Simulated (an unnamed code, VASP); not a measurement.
# CaSe in two plane-wave programs

Wanted: the spread between two codes on one cell, functional and k mesh. The cell is taken from a series of runs on this material, whose earlier steps may have relaxed, scaled, displaced or heated it; both programs get it as it stands.

Main program and level: unnamed code; plane waves, with VASP 6.6.1 beside it; r2SCAN.

### 1. The structure

The structure is cubic, space group Fm-3m (No. 225). Conventional cell: a = 5.935 Å, b = 5.935 Å, c = 5.935 Å, α = 90.00°, β = 90.00°, γ = 90.00°. Nearest to Ca lie 6 Se at 2.97 Å. Se has 6 Ca at 2.97 Å nearest. Farther neighbours and most contacts between anions are not listed.

As a file:

```cif
data_structure
_symmetry_space_group_name_H-M 'P 1'
_symmetry_Int_Tables_number 1
_cell_length_a 4.1965
_cell_length_b 4.1965
_cell_length_c 4.1965
_cell_angle_alpha 60.000
_cell_angle_beta 60.000
_cell_angle_gamma 60.000
_cell_volume 52.26
loop_
_atom_site_label
_atom_site_type_symbol
_atom_site_fract_x
_atom_site_fract_y
_atom_site_fract_z
_atom_site_occupancy
Ca1 Ca 0.00000 0.00000 0.00000 1
Se2 Se 0.50000 0.50000 0.50000 1
```

### 2. The unnamed code: relaxation of cell and atoms, r2SCAN

The unnamed code runs on its default PAW (the set named soft_2) files.

The relaxed volume is the usual yardstick between codes: in a stiff, nearly cubic crystal its relative difference is about their pressure difference at one cell divided by the bulk modulus.

The input, input.yaml:

```yaml
crystal:
  lattice:
    - [0.0, 2.967390835, 2.967390835]
    - [2.967390835, 0.0, 2.967390835]
    - [2.967390835, 2.967390835, 0.0]
  atoms:
    - { symbol: Ca, position: [0.0, 0.0, 0.0] }
    - { symbol: Se, position: [0.5, 0.5, 0.5] }
kpoints:
  mp_grid: { grid: [8, 8, 8] }
hamiltonian:
  xc: r2scan
scf:
  occupations: { method: fixed }
  lower_state_search: "off"
output:
  forces: true
  stress: true
  eigenvalues: true
  write_density: true
  write_potential: true
  elf: true
  volumetric_format: npy
relax:
  adjacent_minimum: "off"
  f_tol: 0.001
  max_steps: 60
  cell: { stress_tol: 0.01 }
```

Command:

```
$ dft run input.yaml --threads 4 --pin off --max-ram 16384MiB --backend cpu --events-out ev --progress --plain --runs-dir out
```

Numbers of over 12 decimals in the logs are rounded to 6 here.

Output:

```text
Engine: dft, aarch64-unknown-linux-gnu
Pseudopotentials: kind: paw
Pseudopotential: Ca, paw, valence charge 10, recommended cutoff 500 eV (meta_gga), Ca.paw
Pseudopotential: Se, paw, valence charge 16, recommended cutoff 500 eV (meta_gga), Se.paw
Functional definition: r2SCAN
  parameter k0 = 0.174
  parameter k1 = 0.065
  parameter a1 = 4.9479
  exchange = r2scan_x(k0 = k0, k1 = k1, a1 = a1)
  correlation = r2scan_c
Crystal: 2 atoms, lattice volume = 52.258 Å³
Basis set: ecut = 500 eV, 1363 PW (Γ), exchange–correlation on 128×128×128 points (64 copies of the dense FFT grid, shifted against one another)
Bands: 17, of which v1, the nominal top of the filled ones, is band 13 counted from 1 (12 counted from 0)
Symmetry: 48 space group operations
Space group: Fm-3m (ITA 225), of the structure as read, at distance tolerance 3.7e-5 Å
k-points: 29 of 512
Non-local potential: Ca, projectors of the file, l = 0: 3, l = 1: 2, l = 2: 2
Non-local potential: Se, projectors of the file, l = 0: 2, l = 1: 2, l = 2: 3, l = 3: 1
PAW form: soft (Blöchl's): semilocal exchange-correlation on the pseudo side does not see the compensation charge
PAW frozen core: Ca, regenerated for the run's functional (the file was generated under x = pbe(κ = 0.804, μ = 0.219515), c = pbe(β = 0.066725))
PAW frozen core: Se, regenerated for the run's functional (the file was generated under x = pbe(κ = 0.804, μ = 0.219515), c = pbe(β = 0.066725))
PAW one-centre angular grid: Ca, 302 points (default); XC on 160 Gauss nodes
PAW one-centre angular grid: Se, 590 points (default); XC on 160 Gauss nodes
Initial density: superposition of atomic densities (neutral atoms: chi_scale 0, normalization atom), corrected by the library's trained network
Initial wavefunctions: pseudopotential atomic-orbital guess
Functional: x = r2scan, c = r2scan; τ floored in thin density (d = 2e-4 eV/Å³)
SCF iter   1: F=-7304.434457 eV  HF=-7304.413319 eV  |F-HF|=2.11e-2  |Δ(HF+E_count)|=         —  Δρ=5.69e-3  dr2=2.56e-2  dr2_τ=8.94e-3  ethr=1.77e-3  ⟨swp⟩=4.1  Hψ=2501  notcnv=0  defer=17
preconditioner: auto → none  [insulator: Δε(μ)=2.643 eV  Ē_g=9.746 eV  n_scr=14 (ndim 8)  ℏωp=14.5 eV  f_vac=0.001  ε∞_Penn≈3.2]
SCF iter   2: F=-7304.448701 eV  HF=-7304.448918 eV  |F-HF|=2.18e-4  |Δ(HF+E_count)|=   3.56e-2  Δρ=1.83e-3  dr2=9.97e-4  dr2_τ=4.19e-4  ethr=9.86e-5  ⟨swp⟩=3.9  Hψ=1363  notcnv=0  defer=52
SCF iter   3: F=-7304.449071 eV  HF=-7304.448974 eV  |F-HF|=9.63e-5  |Δ(HF+E_count)|=   5.61e-5  Δρ=8.74e-4  dr2=1.91e-4  dr2_τ=1.75e-5  ethr=3.84e-6  ⟨swp⟩=2.0  Hψ=1049  notcnv=0  defer=53
SCF iter   4: F=-7304.449080 eV  HF=-7304.449081 eV  |F-HF|=1.67e-6  |Δ(HF+E_count)|=   1.07e-4  Δρ=2.73e-4  dr2=2.01e-5  dr2_τ=4.01e-6  ethr=7.34e-7  ⟨swp⟩=3.0  Hψ=890  notcnv=0  defer=53
SCF iter   5: F=-7304.449084 eV  HF=-7304.449084 eV  |F-HF|=8.30e-8  |Δ(HF+E_count)|=   3.07e-6  Δρ=3.93e-5  dr2=4.46e-7  dr2_τ=4.04e-8  ethr=7.72e-8  ⟨swp⟩=3.0  Hψ=931  notcnv=0  defer=5
SCF iter   6: F=-7304.449084 eV  HF=-7304.449084 eV  |F-HF|=1.18e-8  |Δ(HF+E_count)|=   4.50e-8  Δρ=4.89e-6  dr2=1.14e-8  dr2_τ=1.12e-9  ethr=3.85e-10  ⟨swp⟩=10.5  Hψ=4001  notcnv=0
SCF 1 converged in 6 iterations: F = -7304.449084 eV  dr2 = 1.14e-8
  Residual-converged pass: ⟨swp⟩=1.0  Hψ=609  notcnv=0  max |occ|·‖R‖ = 7.1e-9 eV (tolerance 1.0e-8 eV)  dr2=1.14e-8  dr2_τ=1.12e-9  dr2_onsite=1.59e-8  max |Δocc| = 0.0e0
  greatest PAW one-centre occupation: 1.000 electrons in one spin orbital (limit 2), on the Se atom at site 1 (counted from 0), in its partial waves of l = 2
relax step   1: F+E_penalty+E_count = -7304.44908436 eV  Δ(F+E_penalty+E_count) = +0.000e0 eV  max|allowed force component| = 6.968e-30 eV/Å  Δτ_max = 0.0000 Å  P = -0.004 GPa  Ω = 52.258 Å³  (6 SCF iters, dr2 threshold 1.00e-7 eV, accepted)
Initial density: handed on by an earlier stage of this run
Initial wavefunctions: pseudopotential atomic-orbital guess (no wavefunctions were taken with the density)
iter 1 solved again at ethr=6.23e-8 eV; its pass at ethr=3.10e-3 eV (dr2=1.62e-5 eV) is discarded
SCF iter   1: F=-7304.449085 eV  HF=-7304.449085 eV  |F-HF|=1.15e-8  |Δ(HF+E_count)|=         —  Δρ=4.91e-6  dr2=1.22e-8  dr2_τ=1.14e-9  ethr=6.23e-8  ⟨swp⟩=3.0  Hψ=4011  notcnv=0  defer=51
preconditioner: auto → none  [insulator: Δε(μ)=2.517 eV  Ē_g=9.543 eV  n_scr=14 (ndim 8)  ℏωp=14.5 eV  f_vac=0.002  ε∞_Penn≈3.3]
SCF iter   2: F=-7304.449084 eV  HF=-7304.449084 eV  |F-HF|=3.17e-10  |Δ(HF+E_count)|=   1.04e-6  Δρ=2.04e-6  dr2=1.34e-9  dr2_τ=2.17e-10  ethr=4.70e-11  ⟨swp⟩=2.1  Hψ=874  notcnv=0  defer=14
SCF iter   3: F=-7304.449084 eV  HF=-7304.449084 eV  |F-HF|=9.82e-11  |Δ(HF+E_count)|=  5.62e-10  Δρ=6.42e-7  dr2=9.86e-11  dr2_τ=2.69e-11  ethr=5.14e-12  ⟨swp⟩=2.0  Hψ=870  notcnv=0  defer=14
SCF iter   4: F=-7304.449084 eV  HF=-7304.449084 eV  |F-HF|=2.46e-11  |Δ(HF+E_count)|=  1.27e-10  Δρ=2.12e-7  dr2=2.92e-11  dr2_τ=2.66e-12  ethr=3.79e-13 (applied; sched 1.00e-12)  ⟨swp⟩=2.2  Hψ=858  notcnv=0  defer=14
SCF iter   5: F=-7304.449084 eV  HF=-7304.449084 eV  |F-HF|=9.09e-13  |Δ(HF+E_count)|=  7.28e-12  Δρ=3.95e-8  dr2=2.76e-13  dr2_τ=7.81e-14  ethr=1.00e-12  ⟨swp⟩=6.6  Hψ=3185  notcnv=0
SCF 2 converged in 5 iterations: F = -7304.449084 eV  dr2 = 2.76e-13
relax step   2: F+E_penalty+E_count = -7304.44908437 eV  Δ(F+E_penalty+E_count) = -6.450e-9 eV  max|allowed force component| = 4.470e-30 eV/Å  Δτ_max = 0.0000 Å  P = -0.004 GPa  Ω = 52.258 Å³  stress off target by 4.32e-3 GPa  SCF on the basis re-selected at this cell (its energy is not comparable with the rows above)  (5 SCF iters)
basis re-selected at this cell: Δ(F+E_penalty+E_count) = -6.450e-9 eV, ΔP = -0.000 GPa vs the last step (what re-selecting the basis moved, of the pressure what is left beyond the Pulay correction that the steps carried, after the strain that the cell walked since its last selection, with what the two solves' SCF thresholds leave and, on support functions, any second-order correction that the steps lacked; it is no m [...]
SCF converged after 5 iterations
Free energy (F): -7304.449084 eV
Harris-Foulkes:  -7304.449084 eV  (|F-HF|=9.09e-13)
Internal energy: -7304.449084 eV  (E = F + TS)
E sigma→0 (E₀):  -7304.449084 eV
Fermi energy:    6.701295 eV
--- Per-component energies (eV) ---
  E_band       = -534.948768
  E_kinetic    = 398.440384
  E_local      = -3216.895944  (includes V_loc(G=0)·N_el)
  E_nonlocal   = -533.372810
  E_hartree    = 1477.551780
  E_xc         = -236.841155
  E_vxc        = -301.807813  (∫ρ·V_xc dr)
  E_paw        = -2788.171883  (= ΣΔE_a)
  E_vpaw       = 146.804354  (= ΣTr[D̂ρ^β])
  E_aug_tail   = -0.000208  (compensation charges beyond the density's cutoff)
  E_vtau       = 16.779698  (kinetic-family band-sum trace: ∫τ·v_τ [+ j·A + Jᵃ·Aᵃ] dr)
  E_ewald      = -2403.173813
  E_core_change = -1.985436  (= ΣΔE_core)
  E_smearing   = -0.000000  (= −TS)
  E_closure    = 0.000000  (closes the sum)
  Σ components = -7304.449084   (vs F -7304.449084, Δ=0.00e0)
--- Forces (eV/Å), atoms counted from 1 ---
  atom   1  Ca    -0.00000000    -0.00000000    -0.00000000
  atom   2  Se    -0.00000000     0.00000000     0.00000000
  max |Σ_I F_I| component: 1.95e-29 eV/Å
--- Stress (GPa, compression-positive) ---
       -0.004318       0.000000      -0.000000
        0.000000      -0.004318       0.000000
        0.000000      -0.000000      -0.004318
  P = ⅓ Tr σ = -0.0043 GPa (-0.043 kbar)
--- Band table (eV; the first three rows and the last of 29) ---
  k-point 0: bands = [... 9 lower, -5.4535, 6.7013, 6.7013, 6.7013, 10.7861, 10.9257, 10.9257, 10.9257]
  k-point 1: bands = [... 9 lower, -5.3600, 5.9823, 6.4746, 6.4746, 10.8902, 11.1421, 11.1421, 11.6683]
  k-point 2: bands = [... 9 lower, -5.1227, 4.7581, 6.0279, 6.0279, 10.9949, 11.6745, 11.6745, 12.9224]
  k-point 28: bands = [... 9 lower, -4.7737, 4.7338, 4.7338, 5.0582, 11.6278, 11.6278, 12.5637, 13.0385]
--- Relaxed structure (1 steps of the walk, 1 accepted, 1 SCFs on fresh bases) ---
  F+E_penalty+E_count = -7304.44908437 eV   max|allowed force component| = 4.470e-30 eV/Å   (the final SCF, on the basis selected at the relaxed cell)
  cell:  # Å, volume = 52.2582 Å³
    - [0.0, 2.967390835, 2.967390835]
    - [2.967390835, 0.0, 2.967390835]
    - [2.967390835, 2.967390835, 0.0]
  atoms:
    - { symbol: Ca, position: [0.0, 0.0, 0.0] }
    - { symbol: Se, position: [0.500000, 0.500000, 0.500000] }
```

It took 3 s on 4 threads of Arm Neoverse V1, shared host; peak memory 0.49 GiB.

(Part 1 of 2 ends here.)

[Lines on the potential files, build, host, timing and source positions are cut from VASP's logs without a mark.]

[Logs are printed without paths, hosts, clocks, repeated set-up lines and the standing remarks that a program may print on its own settings, such as how far it seeks lower states.]

[Hosts, paths, dates, database ids (printed as entryN), source tags and the programs' standing remarks are cut or masked in the printed files.]

[VASP runs that did not converge can be left out without a line of their own.]
